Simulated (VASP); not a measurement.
# CdPt (P4/mmm) in VASP: a series of runs

CdPt is run at these levels: PBEsol; tasks: single point.

Everything below comes from runs of VASP 6.6.1. Logs are shortened: lines on timing, memory, paths and dates and some standing lists are left out, and cuts for length are marked.

**1. The cell of the first run**

The structure is tetragonal, space group P4/mmm (No. 123). The conventional cell has a = 2.928 Å, b = 2.928 Å, c = 3.835 Å, α = 90.00°, β = 90.00°, γ = 90.00°. Cd (site symmetry 4/mmm) has 8 Pt at 2.82 Å and 6 Cd at 2.93 to 3.84 Å within 3.9 Å. Within 3.9 Å of Pt (site symmetry 4/mmm) lie 8 Cd at 2.82 Å and 6 Pt at 2.93 to 3.84 Å.

**2. Single point, PBEsol**

File INCAR:

```
ALGO = Normal ; EDIFF = 1E-6
ENCUT = 630 ; GGA = PS
GGA_COMPAT = F ; ISIF = 2
ISMEAR = -1 ; LASPH = T
LCHARG = F ; LREAL = F
LWAVE = F ; NBANDS = 26
NELM = 120 ; PREC = Accurate
SIGMA = 0.15
```

File KPOINTS:

```
k-points
0
Gamma
  10 10 8
```

File POSCAR:

```
CdPt
1.0
    2.9284631621      0.0000000000      0.0000000000
    0.0000000000      2.9284631621      0.0000000000
    0.0000000000      0.0000000000      3.8351988236
Cd Pt
1 1
Direct
    0.0000000000      0.0000000000      0.0000000000
    0.5000000000      0.5000000000      0.5000000000
```

Potentials or basis: VASP PAW PBE potentials, release 64 (Cd_sv_GW, Pt_sv_GW).

On the command line:

```console
cat potpaw_PBE.64/Cd_sv_GW/POTCAR potpaw_PBE.64/Pt_sv_GW/POTCAR > POTCAR
mpirun -np 1 vasp_std > vasp.out
```

OUTCAR:

```text
EDIFF = 1E-6
   ENCUT = 630
   GGA = PS
   ISIF = 2
   ISMEAR = -1
   LASPH = T
   LREAL = F
   NELM = 120
   PREC = Accurate

 ion  position               nearest neighbor table
   1  0.000  0.000  0.000-   2 2.82   2 2.82   2 2.82   2 2.82   2 2.82   2 2.82   2 2.82   2 2.82

   2  0.500  0.500  0.500-   1 2.82   1 2.82   1 2.82   1 2.82   1 2.82   1 2.82   1 2.82   1 2.82

  LATTYP: Found a simple tetragonal cell.
 ALAT       =     2.9284631621
 C/A-ratio  =     1.3096285018

  Lattice vectors:

 A1 = (   2.9284631621,   0.0000000000,   0.0000000000)
 A2 = (   0.0000000000,   2.9284631621,   0.0000000000)
 A3 = (   0.0000000000,   0.0000000000,   3.8351988236)

Analysis of symmetry for initial positions (statically):
=====================================================================
 Subroutine PRICEL returns:
 Original cell was already a primitive cell.

 Routine SETGRP: Setting up the symmetry group for a
 simple tetragonal supercell.

 Subroutine GETGRP returns: Found 16 space group operations
 (whereof 16 operations were pure point group operations)
 out of a pool of 16 trial point group operations.

The static configuration has the point symmetry D_4h.

Analysis of symmetry for dynamics (positions and initial velocities):
=====================================================================
 Subroutine PRICEL returns:
 Original cell was already a primitive cell.

 Routine SETGRP: Setting up the symmetry group for a
 simple tetragonal supercell.

 Subroutine GETGRP returns: Found 16 space group operations
 (whereof 16 operations were pure point group operations)
 out of a pool of 16 trial point group operations.

The dynamic configuration has the point symmetry D_4h.

 Subroutine INISYM returns: Found 16 space group operations
 (whereof 16 operations are pure point group operations),
 and found     1 'primitive' translations

----------------------------------------------------------------------------------------

                                     Primitive cell

  volume of cell :      32.8903

  direct lattice vectors                    reciprocal lattice vectors
     2.928463162  0.000000000  0.000000000     0.341476039  0.000000000  0.000000000
     0.000000000  2.928463162  0.000000000     0.000000000  0.341476039  0.000000000
     0.000000000  0.000000000  3.835198824     0.000000000  0.000000000  0.260742675

  length of vectors
     2.928463162  2.928463162  3.835198824     0.341476039  0.341476039  0.260742675

  position of ions in fractional coordinates (direct lattice)
     0.000000000  0.000000000  0.000000000
     0.500000000  0.500000000  0.500000000

  ion indices of the primitive-cell ions
   primitive index   ion index
                 1           1
                 2           2

----------------------------------------------------------------------------------------

 KPOINTS: k-points

Automatic generation of k-mesh.
 Grid dimensions read from file:
 generate k-points for:   10   10    8

 Generating k-lattice:

  Cartesian coordinates                     Fractional coordinates (reciprocal lattice)
     0.034147604  0.000000000  0.000000000     0.100000000  0.000000000  0.000000000
     0.000000000  0.034147604  0.000000000     0.000000000  0.100000000  0.000000000
     0.000000000  0.000000000  0.032592834     0.000000000  0.000000000  0.125000000

  Length of vectors
     0.034147604  0.034147604  0.032592834

  Shift w.r.t. Gamma in fractional coordinates (k-lattice)
     0.000000000  0.000000000  0.000000000

 Subroutine IBZKPT returns following result:
 ===========================================

 Found    105 irreducible k-points:

 Following reciprocal coordinates:
            Coordinates               Weight
  0.000000  0.000000  0.000000      1.000000
  0.100000  0.000000  0.000000      4.000000
  0.200000  0.000000  0.000000      4.000000
  0.300000  0.000000  0.000000      4.000000
  0.400000  0.000000  0.000000      4.000000
  0.500000  0.000000  0.000000      2.000000
[... 16 lines left out ...]
  0.100000  0.000000  0.125000      8.000000
  0.200000  0.000000  0.125000      8.000000
 [... further k-points ...]
   k-points           NKPTS =    105   k-points in BZ     NKDIM =    105   number of bands    NBANDS=     26
   number of dos      NEDOS =    301   number of ions     NIONS =      2
   total plane-waves  NPLWV =  18432
   dimension x,y,z NGX =    24 NGY =   24 NGZ =   32
   dimension x,y,z NGXF=    48 NGYF=   48 NGZF=   64
   ions per type =               1   1
   NGX,Y,Z   is equivalent  to a cutoff of  13.62, 13.62, 13.87 a.u.
   NGXF,Y,Z  is equivalent  to a cutoff of  27.25, 27.25, 27.74 a.u.
 SYSTEM =  unknown system
   PREC   = accura    normal or accurate (medium, high low for compatibility)
   ISTART =      0    job   : 0-new  1-cont  2-samecut
   ICHARG =      2    charge: 1-file 2-atom 10-const
   ISPIN  =      1    spin polarized calculation?
   LNONCOLLINEAR =      F non collinear calculations
   LSORBIT =      F    spin-orbit coupling
   LASPH  =      T    aspherical Exc in radial PAW
   ENCUT  =  630.0 eV  46.30 Ry    6.80 a.u.   5.99  5.99  7.85*2*pi/ulx,y,z
   NELM   =    120;   NELMIN=  2; NELMDL= -5     # of ELM steps
   EDIFF  = 0.1E-05   stopping-criterion for ELM
   LREAL  =      F    real-space projection
   EDIFFG = 0.1E-04   stopping-criterion for IOM
   NSW    =      0    number of steps for IOM
   IBRION =     -1    ionic relax: 0-MD 1-quasi-New 2-CG
   NFREE  =      0    steps in history (QN), initial steepest desc. (CG)
   ISIF   =      2    stress and relaxation
   ISYM   =      2    0-nonsym 1-usesym 2-fastsym
   POTIM  = 0.5000    time-step for ionic-motion
   TEBEG  =    0.0;   TEEND  =   0.0 temperature during run
   PSTRESS=    0.0 pullay stress
   NELECT =      38.0000    total number of electrons
   NUPDOWN=      -1.0000    fix difference up-down
   EMIN   =  10.00;   EMAX   =-10.00  energy-range for DOS
   EFERMI =   0.00;   METHOD = LEGACY
   ISMEAR =    -1;   SIGMA  =   0.15  broadening in eV -4-tet -1-fermi 0-gaus
   EFERMI_NEDOS =   21; number of points for ismear=-14 and -15
   IALGO  =     38    algorithm
   IMIX   =      4    mixing-type and parameters
     AMIX     =   0.40;   BMIX     =  1.00
     AMIX_MAG =   1.60;   BMIX_MAG =  1.00
  volume/ion in A,a.u.               =      16.45       110.98
  Fermi-wavevector in a.u.,A,eV,Ry     =   1.717830  3.246228 40.149983  2.950940
  Thomas-Fermi vector in A             =   2.794757
   LORBIT       =      0    0 simple, 1 ext, 2 COOP (PROOUT), +10 PAW based schemes
   GGA     = PS    functional components
   LHFCALC =     F    Hartree Fock is set to
   AEXX    =    0.0000 exact exchange contribution
   IVDW    =     0    specifies the selected vdW correction
   LEPSILON=     F    determine dielectric tensor
   LRPA    =     F    only Hartree local field effects (RPA)
 non-spin polarized calculation
  energy-cutoff  :      630.00
  volume of cell :       32.89
 maximum number of plane-waves:      1216
 NGX is ok and might be reduce to    24
   NGX = 11   NGY = 11   NGZ = 15

 number of electron      37.9999998 magnetization

 Free energy of the ion-electron system (eV)
  ---------------------------------------------------
  ext. energy  EPLUGINS =         0.00000000
  ---------------------------------------------------
  free energy    TOTEN  =        -8.89469356 eV

  energy without entropy =       -8.85489562  energy(sigma->0) =       -8.87479459

 E-fermi :   8.8932     XC(G=0): -13.3793

 val. band max:        8.8817809497   @ k =   0.5000   0.1000   0.5000
 cond. band min:       8.9098295192   @ k =   0.5000   0.2000   0.2500
 fundamental gap:      0.0280485696
 Fermi energy:         8.8932474719

 k-point     1 :       0.0000    0.0000    0.0000
  band No.  band energies     occupation
      1     -93.4716      2.00000
      2     -89.2366      2.00000
      3     -54.5507      2.00000
      4     -54.5507      2.00000
      5     -54.5115      2.00000
      6     -43.3718      2.00000
[... 18 lines left out ...]
     25      24.8549      0.00000
     26      25.2503      0.00000

 k-point     2 :       0.1000    0.0000    0.0000
  band No.  band energies     occupation
      1     -93.4714      2.00000
      2     -89.2362      2.00000
      3     -54.5551      2.00000
      4     -54.5504      2.00000
      5     -54.5111      2.00000
      6     -43.3708      2.00000
[... 18 lines left out ...]
     25      24.6715      0.00000
     26      26.3900      0.00000

 k-point     3 :       0.2000    0.0000    0.0000
  band No.  band energies     occupation
      1     -93.4707      2.00000
      2     -89.2349      2.00000
      3     -54.5664      2.00000
      4     -54.5495      2.00000
      5     -54.5100      2.00000
      6     -43.3680      2.00000
[... 18 lines left out ...]
     25      24.1103      0.00000
     26      25.8075      0.00000

 k-point     4 :       0.3000    0.0000    0.0000
  band No.  band energies     occupation
      1     -93.4698      2.00000
      2     -89.2334      2.00000
      3     -54.5806      2.00000
      4     -54.5483      2.00000
      5     -54.5087      2.00000
      6     -43.3667      2.00000
[... 18 lines left out ...]
     25      23.2023      0.00000
     26      25.2733      0.00000
[... 496 lines left out ...]
      1     -93.4716      2.00000
      2     -89.2365      2.00000
      3     -54.5506      2.00000
      4     -54.5506      2.00000
      5     -54.5116      2.00000
      6     -43.3727      2.00000
[... 18 lines left out ...]
     25      24.6987      0.00000
     26      25.6191      0.00000

 k-point    23 :       0.1000    0.0000    0.1250
  band No.  band energies     occupation
      1     -93.4714      2.00000
      2     -89.2362      2.00000
      3     -54.5551      2.00000
      4     -54.5503      2.00000
      5     -54.5112      2.00000
      6     -43.3716      2.00000
[... 18 lines left out ...]
     25      24.9559      0.00000
     26      25.5561      0.00000

 k-point    24 :       0.2000    0.0000    0.1250
  band No.  band energies     occupation
      1     -93.4707      2.00000
      2     -89.2348      2.00000
      3     -54.5665      2.00000
      4     -54.5494      2.00000
      5     -54.5101      2.00000
      6     -43.3687      2.00000
[... 18 lines left out ...]
     25      24.6744      0.00000
     26      24.9826      0.00000

 [... further k-points ...]

------------------------ aborting loop because EDIFF is reached ----------------------------------------

  FORCE on cell =-STRESS in cart. coord.  units (eV):
  Direction    XX          YY          ZZ          XY          YZ          ZX
  --------------------------------------------------------------------------------------
  -------------------------------------------------------------------------------------
  Total        0.3320964      0.3320964      0.3269226      0.0000000     -0.0000000      0.0000000
  in kB       16.1773463     16.1773463     15.9253161      0.0000000     -0.0000000      0.0000000
  external PRESSURE =      16.0933363 kB  Pullay stress =       0.0000000 kB

 VOLUME and BASIS-vectors are now :
 -----------------------------------------------------------------------------
  energy-cutoff  :      630.00
  volume of cell :       32.89
      direct lattice vectors                 reciprocal lattice vectors
     2.928463162  0.000000000  0.000000000     0.341476039  0.000000000  0.000000000
     0.000000000  2.928463162  0.000000000     0.000000000  0.341476039  0.000000000
     0.000000000  0.000000000  3.835198824     0.000000000  0.000000000  0.260742675

 POSITION                                       TOTAL-FORCE (eV/Angst)
 -----------------------------------------------------------------------------------
      0.00000      0.00000      0.00000         0.000000      0.000000      0.000000
      1.46423      1.46423      1.91760         0.000000      0.000000      0.000000
 -----------------------------------------------------------------------------------
    total drift:                                0.000000      0.000000     -0.000000

  FREE ENERGIE OF THE ION-ELECTRON SYSTEM (eV)
  ---------------------------------------------------
  free  energy   TOTEN  =        -8.8946935621 eV

  energy  without entropy=       -8.8548956203  energy(sigma->0) =       -8.87479459
```

It took 2 min on 1 thread of AMD EPYC 7R43 (Zen 3), shared host; peak memory 0.23 GiB.

What came out:

| Quantity | Value |
| --- | --- |
| Free energy | -8.8947 eV |
| Pressure | 1.6 GPa |
| Band gap on the k mesh | zero (bands 19 and 20 overlap by 5.63 eV) |

Levels at points of the mesh, in eV from the Fermi level:
```tsv
k point	band 16	band 17	band 18	band 19	band 20	band 21	band 22	band 23
(0.00, 0.00, 0.00)	-3.58	-1.36	-1.36	-0.81	1.53	7.47	8.80	8.80
(0.50, 0.00, 0.00)	-3.90	-3.26	-2.31	-1.61	1.06	8.84	9.07	9.98
(0.50, 0.50, 0.00)	-2.18	-1.96	0.07	0.07	0.17	5.06	6.24	9.40
(0.00, 0.00, 0.50)	-4.50	-2.40	-2.12	-2.12	-0.91	13.85	13.85	13.90
(0.50, 0.00, 0.50)	-1.80	-1.80	-1.34	-1.30	-1.09	2.84	4.00	13.63
(0.50, 0.50, 0.50)	-4.45	-1.64	0.18	4.11	5.33	5.33	5.63	6.22
```

Caveat: the PAW data sets were made with another functional, which shifts forces and pressure a little; spin-orbit coupling is left out, which moves the levels of the heavy elements.

**3. Single point, PBEsol**

This run uses another cell than the first one, of 15.80 Å³/atom.

File INCAR:

```
SYSTEM = CdPt
PREC = Accurate
ENCUT = 630
EDIFF = 1E-6
ISMEAR = -1
SIGMA = 0.15
LREAL = .False.
LASPH = .True.
NELM = 120
ALGO = Normal
ISIF = 2
LWAVE = .False.
LCHARG = .False.
GGA = PS
NBANDS = 26
GGA_COMPAT = .False.
```

File KPOINTS:

```
Automatic mesh
0
Gamma
  10 10 8
  0 0 0
```

File POSCAR:

```
CdPt
1.0
    2.8884112761      0.0000000000      0.0000000000
    0.0000000000      2.8884112761      0.0000000000
    0.0000000000      0.0000000000      3.7867249829
Cd Pt
1 1
Direct
    0.0000000000      0.0000000000      0.0000000000
    0.5000000000      0.5000000000      0.5000000000
```

Potentials or basis: VASP PAW PBE potentials, release 64 (Cd_sv_GW, Pt_sv_GW).

On the command line:

```console
cat potpaw_PBE.64/Cd_sv_GW/POTCAR potpaw_PBE.64/Pt_sv_GW/POTCAR > POTCAR
mpirun -np 1 vasp_std > vasp.out
```

Run time: 63 s. Hardware: 1 thread of Intel Xeon Platinum 8375C at 2.90GHz (Ice Lake), shared host; peak memory 0.26 GiB.

The run converged. Its results:

* Free energy: -8.8468 eV
* Pressure: 9.6 GPa
* Band gap on the k mesh: zero (bands 19 and 20 overlap by 5.90 eV)

Levels at points of the mesh, in eV from the Fermi level:
| k point | band 15 | band 16 | band 17 | band 18 | band 19 | band 20 | band 21 | band 22 | band 23 | band 24 |
| --- | --- | --- | --- | --- | --- | --- | --- | --- | --- | --- |
| (0.00, 0.00, 0.00) | -4.44 | -3.74 | -1.40 | -1.40 | -0.83 | 1.47 | 7.85 | 8.95 | 8.95 | 14.71 |
| (0.50, 0.00, 0.00) | -4.32 | -4.15 | -3.33 | -2.45 | -1.70 | 1.16 | 9.03 | 9.32 | 10.30 | 11.32 |
| (0.50, 0.50, 0.00) | -2.24 | -2.24 | -2.01 | -0.03 | -0.03 | 0.22 | 5.37 | 6.62 | 9.55 | 10.46 |
| (0.00, 0.00, 0.50) | -6.21 | -4.78 | -2.55 | -2.24 | -2.24 | -0.94 | 14.14 | 14.25 | 14.25 | 14.32 |
| (0.50, 0.00, 0.50) | -4.07 | -1.97 | -1.87 | -1.38 | -1.34 | -1.24 | 3.05 | 4.26 | 13.65 | 14.00 |
| (0.50, 0.50, 0.50) | -4.71 | -4.71 | -1.73 | 0.23 | 4.31 | 5.46 | 5.46 | 5.92 | 6.37 | 6.43 |

Caveat: the cell stands under pressure; the PAW data sets were made with another functional, which shifts forces and pressure a little; spin-orbit coupling is left out, which moves the levels of the heavy elements.

**4. Single point, PBEsol**

This run uses another cell than the first one, of 16.84 Å³/atom.

File INCAR:

```
SYSTEM = CdPt
ALGO = Normal
EDIFF = 1E-6
ENCUT = 630
GGA = PS
GGA_COMPAT = .False.
ISIF = 2
ISMEAR = -1
LASPH = .True.
LCHARG = .False.
LREAL = .False.
LWAVE = .False.
NBANDS = 26
NELM = 120
PREC = Accurate
SIGMA = 0.15
```

File KPOINTS:

```
k-points
0
Gamma
  10 10 8
  0 0 0
```

File POSCAR:

```
CdPt
1.0
    2.9527075816      0.0000000000      0.0000000000
    0.0000000000      2.9527075816      0.0000000000
    0.0000000000      0.0000000000      3.8635925106
Cd Pt
1 1
Direct
    0.0000000000      0.0000000000      0.0000000000
    0.5000000000      0.5000000000      0.5000000000
```

On the command line:

```console
cat potpaw_PBE.64/Cd_sv_GW/POTCAR potpaw_PBE.64/Pt_sv_GW/POTCAR > POTCAR
mpirun -np 1 vasp_std > vasp.out
```

It took 1.8 min on 1 thread of Intel Xeon Platinum 8375C at 2.90GHz (Ice Lake), shared host; peak memory 0.27 GiB.

Results (log left out):

```yaml
Free_energy: -8.8949 eV
Pressure: -2.4 GPa
Band_gap_on_the_k_mesh: zero (bands 19 and 20 overlap by 5.47 eV)
```

Levels at points of the mesh, in eV from the Fermi level:
| k point | band 17 | band 18 | band 19 | band 20 | band 21 | band 22 |
| --- | --- | --- | --- | --- | --- | --- |
| (0.00, 0.00, 0.00) | -1.34 | -1.34 | -0.80 | 1.56 | 7.25 | 8.70 |
| (0.50, 0.00, 0.00) | -3.23 | -2.24 | -1.56 | 1.01 | 8.73 | 8.93 |
| (0.50, 0.50, 0.00) | -1.93 | 0.12 | 0.12 | 0.14 | 4.88 | 6.02 |
| (0.00, 0.00, 0.50) | -2.32 | -2.06 | -2.06 | -0.89 | 13.62 | 13.62 |
| (0.50, 0.00, 0.50) | -1.70 | -1.32 | -1.28 | -1.01 | 2.71 | 3.85 |
| (0.50, 0.50, 0.50) | -1.59 | 0.15 | 3.99 | 5.25 | 5.25 | 5.46 |

Caveat: the PAW data sets were made with another functional, which shifts forces and pressure a little; spin-orbit coupling is left out, which moves the levels of the heavy elements.

**5. Overview**

| cell | gap on the mesh (eV) | pressure (GPa) |
| --- | --- | --- |
| a = 2.928, b = 2.928, c = 3.835 Å, 2 atoms | none | 1.6 |
| a = 2.888, b = 2.888, c = 3.787 Å, 2 atoms | none | 9.6 |
| a = 2.953, b = 2.953, c = 3.864 Å, 2 atoms | none | -2.4 |

Alike in all rows: task single point; level PBEsol; potentials or basis VASP PAW PBE potentials, release 64 (Cd_sv_GW, Pt_sv_GW); no spin polarisation; k mesh 10 × 10 × 8; cutoff (eV) 630; smearing fermi-dirac 0.15 eV.

Caveats: the PAW data sets were made with another functional, which shifts forces and pressure a little; spin-orbit coupling is left out, which moves the levels of the heavy elements; the cell stands under pressure (at least some runs).

Total energies depend on the potentials used, so only differences within one code and one set of settings carry meaning.

The gap in the log of VASP goes by the Fermi energy; the results here count the filled bands.